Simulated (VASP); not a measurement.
# ScZn (Pm-3m) in VASP: relaxation of the atoms with r2SCAN

Aim: the relaxation of the atoms of ScZn with r2SCAN.

All numbers are computed with VASP 6.6.1; they aren't measurements. Logs are shortened: lines on timing, memory, paths and dates and some standing lists are left out, and cuts for length are marked.

### 1 The cell of the first run

The structure is cubic, space group Pm-3m (No. 221). Conventional cell: a = 3.377 Å, b = 3.377 Å, c = 3.377 Å, α = 90.00°, β = 90.00°, γ = 90.00°. Within 3.9 Å of Sc (site symmetry m-3m) lie 8 Zn at 2.92 Å and 6 Sc at 3.38 Å. Zn (site symmetry m-3m) has 8 Sc at 2.92 Å and 6 Zn at 3.38 Å within 3.9 Å.

### 2 Relaxation of the atoms, r2SCAN

Contents of POSCAR:

```
ScZn
1.0
    3.3765514400      0.0000000000      0.0000000000
    0.0000000000      3.3765514400      0.0000000000
    0.0000000000      0.0000000000      3.3765514400
Sc Zn
1 1
Direct
    0.0000000000      0.0000000000      0.0000000000
    0.5000000000      0.5000000000      0.5000000000
```

Contents of INCAR.step1:

```
PREC     = Accurate       # precision mode
ENCUT    = 520            # plane-wave cutoff, eV
ISMEAR   = -1             # smearing method
SIGMA    = 0.1            # smearing width, eV
LREAL    = F              # projectors in reciprocal space
LASPH    = T              # aspherical terms in the spheres
NELM     = 100            # most SCF steps
GGA      = PE             # functional
ALGO     = Normal         # electronic algorithm
EDIFF    = 1E-4           # SCF threshold, eV
LWAVE    = T              # write WAVECAR
LCHARG   = F              # write CHGCAR
```

Contents of INCAR.step2:

```
PREC     = Accurate       # precision mode
ENCUT    = 520            # plane-wave cutoff, eV
EDIFF    = 1E-6           # SCF threshold, eV
ISMEAR   = -1             # smearing method
SIGMA    = 0.1            # smearing width, eV
LREAL    = F              # projectors in reciprocal space
LASPH    = T              # aspherical terms in the spheres
NELM     = 100            # most SCF steps
ALGO     = Normal         # electronic algorithm
ISIF     = 2              # what is computed and relaxed
LWAVE    = F              # write WAVECAR
LCHARG   = F              # write CHGCAR
METAGGA  = R2SCAN         # meta-GGA
LMIXTAU  = T            
IBRION   = 2              # ionic algorithm
NSW      = 50             # ionic steps
EDIFFG   = -0.01          # ionic threshold
ISTART   = 1
```

Contents of KPOINTS:

```
Automatic mesh
0
Gamma
  10 10 10
```

Potentials or basis: VASP PAW PBE potentials, release 64 (Sc_sv, Zn).

Command:

```console
$ cat potpaw_PBE.64/Sc_sv/POTCAR potpaw_PBE.64/Zn/POTCAR > POTCAR
$ cp INCAR.step1 INCAR
$ mpirun -np 1 vasp_std > vasp.out
$ cp INCAR.step2 INCAR
$ mpirun -np 1 vasp_std > vasp.out
```

OUTCAR:

```text
PREC = Accurate
   ENCUT = 520
   EDIFF = 1E-6
   ISMEAR = -1
   LREAL = F
   LASPH = T
   NELM = 100
   ISIF = 2
   METAGGA = R2SCAN
   IBRION = 2
   NSW = 50
   EDIFFG = -0.01
   ISTART = 1

 ion  position               nearest neighbor table
   1  0.000  0.000  0.000-   2 2.92   2 2.92   2 2.92   2 2.92   2 2.92   2 2.92   2 2.92   2 2.92

   2  0.500  0.500  0.500-   1 2.92   1 2.92   1 2.92   1 2.92   1 2.92   1 2.92   1 2.92   1 2.92

  LATTYP: Found a simple cubic cell.
 ALAT       =     3.3765514400

  Lattice vectors:

 A1 = (   3.3765514400,   0.0000000000,   0.0000000000)
 A2 = (   0.0000000000,   3.3765514400,   0.0000000000)
 A3 = (   0.0000000000,   0.0000000000,   3.3765514400)

Analysis of symmetry for initial positions (statically):
=====================================================================
 Subroutine PRICEL returns:
 Original cell was already a primitive cell.

 Routine SETGRP: Setting up the symmetry group for a
 simple cubic supercell.

 Subroutine GETGRP returns: Found 48 space group operations
 (whereof 48 operations were pure point group operations)
 out of a pool of 48 trial point group operations.

The static configuration has the point symmetry O_h .

Analysis of symmetry for dynamics (positions and initial velocities):
=====================================================================
 Subroutine PRICEL returns:
 Original cell was already a primitive cell.

 Routine SETGRP: Setting up the symmetry group for a
 simple cubic supercell.

 Subroutine GETGRP returns: Found 48 space group operations
 (whereof 48 operations were pure point group operations)
 out of a pool of 48 trial point group operations.

The dynamic configuration has the point symmetry O_h .

 Subroutine INISYM returns: Found 48 space group operations
 (whereof 48 operations are pure point group operations),
 and found     1 'primitive' translations

----------------------------------------------------------------------------------------

                                     Primitive cell

  volume of cell :      38.4964

  direct lattice vectors                    reciprocal lattice vectors
     3.376551440  0.000000000  0.000000000     0.296160156  0.000000000  0.000000000
     0.000000000  3.376551440  0.000000000     0.000000000  0.296160156  0.000000000
     0.000000000  0.000000000  3.376551440     0.000000000  0.000000000  0.296160156

  length of vectors
     3.376551440  3.376551440  3.376551440     0.296160156  0.296160156  0.296160156

  position of ions in fractional coordinates (direct lattice)
     0.000000000  0.000000000  0.000000000
     0.500000000  0.500000000  0.500000000

  ion indices of the primitive-cell ions
   primitive index   ion index
                 1           1
                 2           2

----------------------------------------------------------------------------------------

 KPOINTS: Automatic mesh

Automatic generation of k-mesh.
 Grid dimensions read from file:
 generate k-points for:   10   10   10

 Generating k-lattice:

  Cartesian coordinates                     Fractional coordinates (reciprocal lattice)
     0.029616016  0.000000000  0.000000000     0.100000000  0.000000000  0.000000000
     0.000000000  0.029616016  0.000000000     0.000000000  0.100000000  0.000000000
     0.000000000  0.000000000  0.029616016     0.000000000  0.000000000  0.100000000

  Length of vectors
     0.029616016  0.029616016  0.029616016

  Shift w.r.t. Gamma in fractional coordinates (k-lattice)
     0.000000000  0.000000000  0.000000000

 Subroutine IBZKPT returns following result:
 ===========================================

 Found     56 irreducible k-points:

 Following reciprocal coordinates:
            Coordinates               Weight
  0.000000  0.000000  0.000000      1.000000
  0.100000  0.000000  0.000000      6.000000
  0.200000  0.000000  0.000000      6.000000
  0.300000  0.000000  0.000000      6.000000
  0.400000  0.000000  0.000000      6.000000
  0.500000  0.000000  0.000000      3.000000
[... 16 lines left out ...]
  0.200000  0.100000  0.100000     24.000000
  0.300000  0.100000  0.100000     24.000000
 [... further k-points ...]
   k-points           NKPTS =     56   k-points in BZ     NKDIM =     56   number of bands    NBANDS=     15
   number of dos      NEDOS =    301   number of ions     NIONS =      2
   total plane-waves  NPLWV =  21952
   dimension x,y,z NGX =    28 NGY =   28 NGZ =   28
   dimension x,y,z NGXF=    56 NGYF=   56 NGZF=   56
   ions per type =               1   1
   NGX,Y,Z   is equivalent  to a cutoff of  13.79, 13.79, 13.79 a.u.
   NGXF,Y,Z  is equivalent  to a cutoff of  27.57, 27.57, 27.57 a.u.
 SYSTEM =  unknown system
   PREC   = accura    normal or accurate (medium, high low for compatibility)
   ISTART =      1    job   : 0-new  1-cont  2-samecut
   ICHARG =      0    charge: 1-file 2-atom 10-const
   ISPIN  =      1    spin polarized calculation?
   LNONCOLLINEAR =      F non collinear calculations
   LSORBIT =      F    spin-orbit coupling
   LASPH  =      T    aspherical Exc in radial PAW
   ENCUT  =  520.0 eV  38.22 Ry    6.18 a.u.   6.28  6.28  6.28*2*pi/ulx,y,z
   NELM   =    100;   NELMIN=  2; NELMDL=  0     # of ELM steps
   EDIFF  = 0.1E-05   stopping-criterion for ELM
   LREAL  =      F    real-space projection
   EDIFFG = -.1E-01   stopping-criterion for IOM
   NSW    =     50    number of steps for IOM
   IBRION =      2    ionic relax: 0-MD 1-quasi-New 2-CG
   NFREE  =      1    steps in history (QN), initial steepest desc. (CG)
   ISIF   =      2    stress and relaxation
   ISYM   =      2    0-nonsym 1-usesym 2-fastsym
   POTIM  = 0.5000    time-step for ionic-motion
   TEBEG  =    0.0;   TEEND  =   0.0 temperature during run
   PSTRESS=    0.0 pullay stress
   NELECT =      23.0000    total number of electrons
   NUPDOWN=      -1.0000    fix difference up-down
   EMIN   =  10.00;   EMAX   =-10.00  energy-range for DOS
   EFERMI =   0.00;   METHOD = LEGACY
   ISMEAR =    -1;   SIGMA  =   0.10  broadening in eV -4-tet -1-fermi 0-gaus
   EFERMI_NEDOS =   21; number of points for ismear=-14 and -15
   IALGO  =     38    algorithm
   IMIX   =      4    mixing-type and parameters
     AMIX     =   0.40;   BMIX     =  1.00
     AMIX_MAG =   1.60;   BMIX_MAG =  1.00
  volume/ion in A,a.u.               =      19.25       129.89
  Fermi-wavevector in a.u.,A,eV,Ry     =   1.378830  2.605611 25.867020  1.901172
  Thomas-Fermi vector in A             =   2.503856
   LORBIT       =      0    0 simple, 1 ext, 2 COOP (PROOUT), +10 PAW based schemes
   METAGGA = R2SCAN    functional components
   LHFCALC =     F    Hartree Fock is set to
   AEXX    =    0.0000 exact exchange contribution
   IVDW    =     0    specifies the selected vdW correction
   LEPSILON=     F    determine dielectric tensor
   LRPA    =     F    only Hartree local field effects (RPA)
 conjugate gradient relaxation of ions
 non-spin polarized calculation
  energy-cutoff  :      520.00
  volume of cell :       38.50
 maximum number of plane-waves:      1064
 NGX is ok and might be reduce to    28
   NGX = 13   NGY = 13   NGZ = 13

 number of electron      22.9999991 magnetization

 Free energy of the ion-electron system (eV)
  ---------------------------------------------------
  ext. energy  EPLUGINS =         0.00000000
  ---------------------------------------------------
  free energy    TOTEN  =       -21.11606949 eV

  energy without entropy =      -21.06497500  energy(sigma->0) =      -21.09052225

 E-fermi :   3.5334     XC(G=0): -11.5780

 val. band max:        3.5149930131   @ k =   0.2000   0.2000   0.1000
 cond. band min:       3.5970009833   @ k =   0.3000   0.2000   0.2000
 fundamental gap:      0.0820079702
 Fermi energy:         3.5334499881

 k-point     1 :       0.0000    0.0000    0.0000
  band No.  band energies     occupation
      1     -48.3970      2.00000
      2     -25.9702      2.00000
      3     -25.9702      2.00000
      4     -25.9702      2.00000
      5      -4.4737      2.00000
      6      -3.9122      2.00000
      7      -3.9122      2.00000
      8      -3.6019      2.00000
      9      -3.6019      2.00000
     10      -3.6019      2.00000
     11       3.7123      0.28660
     12       3.7123      0.28660
     13       6.5676      0.00000
     14       6.5676      0.00000
     15       6.5676      0.00000

 k-point     2 :       0.1000    0.0000    0.0000
  band No.  band energies     occupation
      1     -48.3956      2.00000
      2     -25.9864      2.00000
      3     -25.9688      2.00000
      4     -25.9688      2.00000
      5      -4.3222      2.00000
      6      -3.9041      2.00000
      7      -3.8876      2.00000
      8      -3.6087      2.00000
      9      -3.6087      2.00000
     10      -3.5994      2.00000
     11       3.6287      0.55672
     12       3.7414      0.22225
     13       6.2807      0.00000
     14       6.2807      0.00000
     15       6.5709      0.00000

 k-point     3 :       0.2000    0.0000    0.0000
  band No.  band energies     occupation
      1     -48.3922      2.00000
      2     -26.0285      2.00000
      3     -25.9652      2.00000
      4     -25.9652      2.00000
      5      -3.9592      2.00000
      6      -3.8828      2.00000
      7      -3.7371      2.00000
      8      -3.6264      2.00000
      9      -3.6264      2.00000
     10      -3.5928      2.00000
     11       3.1800      1.94329
     12       3.8205      0.10723
     13       5.7459      0.00000
     14       5.7459      0.00000
     15       6.5798      0.00000
[... 343 lines left out ...]
 k-point    23 :       0.2000    0.1000    0.1000
  band No.  band energies     occupation
      1     -48.3896      2.00000
      2     -26.0251      2.00000
      3     -25.9803      2.00000
      4     -25.9787      2.00000
      5      -3.8488      2.00000
      6      -3.8390      2.00000
      7      -3.7086      2.00000
      8      -3.6387      2.00000
      9      -3.6179      2.00000
     10      -3.4682      2.00000
     11       3.3050      1.81509
     12       3.7695      0.17239
     13       5.3154      0.00000
     14       5.6131      0.00000
     15       6.2385      0.00000

 k-point    24 :       0.3000    0.1000    0.1000
  band No.  band energies     occupation
      1     -48.3853      2.00000
      2     -26.0760      2.00000
      3     -25.9754      2.00000
      4     -25.9741      2.00000
      5      -3.8264      2.00000
      6      -3.7828      2.00000
      7      -3.6899      2.00000
      8      -3.6622      2.00000
      9      -3.6077      2.00000
     10      -2.7932      2.00000
     11       2.3038      1.99999
     12       3.9193      0.04133
     13       5.0906      0.00000
     14       5.1579      0.00000
     15       6.3175      0.00000

 [... further k-points ...]

------------------------ aborting loop because EDIFF is reached ----------------------------------------

  FORCE on cell =-STRESS in cart. coord.  units (eV):
  Direction    XX          YY          ZZ          XY          YZ          ZX
  --------------------------------------------------------------------------------------
  -------------------------------------------------------------------------------------
  Total       -0.6679083     -0.6679083     -0.6679083      0.0000000     -0.0000000      0.0000000
  in kB      -27.7975989    -27.7975989    -27.7975989      0.0000000     -0.0000000      0.0000000
  external PRESSURE =     -27.7975989 kB  Pullay stress =       0.0000000 kB

 VOLUME and BASIS-vectors are now :
 -----------------------------------------------------------------------------
  energy-cutoff  :      520.00
  volume of cell :       38.50
      direct lattice vectors                 reciprocal lattice vectors
     3.376551440  0.000000000  0.000000000     0.296160156  0.000000000  0.000000000
     0.000000000  3.376551440  0.000000000     0.000000000  0.296160156  0.000000000
     0.000000000  0.000000000  3.376551440     0.000000000  0.000000000  0.296160156

 POSITION                                       TOTAL-FORCE (eV/Angst)
 -----------------------------------------------------------------------------------
      0.00000      0.00000      0.00000         0.000000      0.000000      0.000000
      1.68828      1.68828      1.68828         0.000000      0.000000      0.000000
 -----------------------------------------------------------------------------------
    total drift:                                0.000000      0.000000      0.000000

  FREE ENERGIE OF THE ION-ELECTRON SYSTEM (eV)
  ---------------------------------------------------
  free  energy   TOTEN  =       -21.1160694932 eV

  energy  without entropy=      -21.0649750030  energy(sigma->0) =      -21.09052225

 reached required accuracy - stopping structural energy minimisation
```

It took 2.8 min on 1 thread of Intel Xeon Platinum 8259CL at 2.50GHz (Skylake/Cascade Lake), shared host; peak memory 0.19 GiB.

Results:

```yaml
Free_energy: -21.1161 eV
Pressure_after_relaxing: -2.8 GPa
Band_gap_on_the_k_mesh: zero (an odd number of electrons rules out a gap without spin polarisation)
```

Final structure:
```
CELL_PARAMETERS angstrom
3.37655 0.00000 0.00000
0.00000 3.37655 0.00000
0.00000 0.00000 3.37655
ATOMIC_POSITIONS crystal
Sc 0.00000 0.00000 0.00000
Zn 0.50000 0.50000 0.50000
```

Caveat: the relaxation stopped at its first step, so nothing moved; the PAW data sets were made with another functional, which shifts forces and pressure a little.

The gap in the log of VASP goes by the Fermi energy; the results here count the filled bands.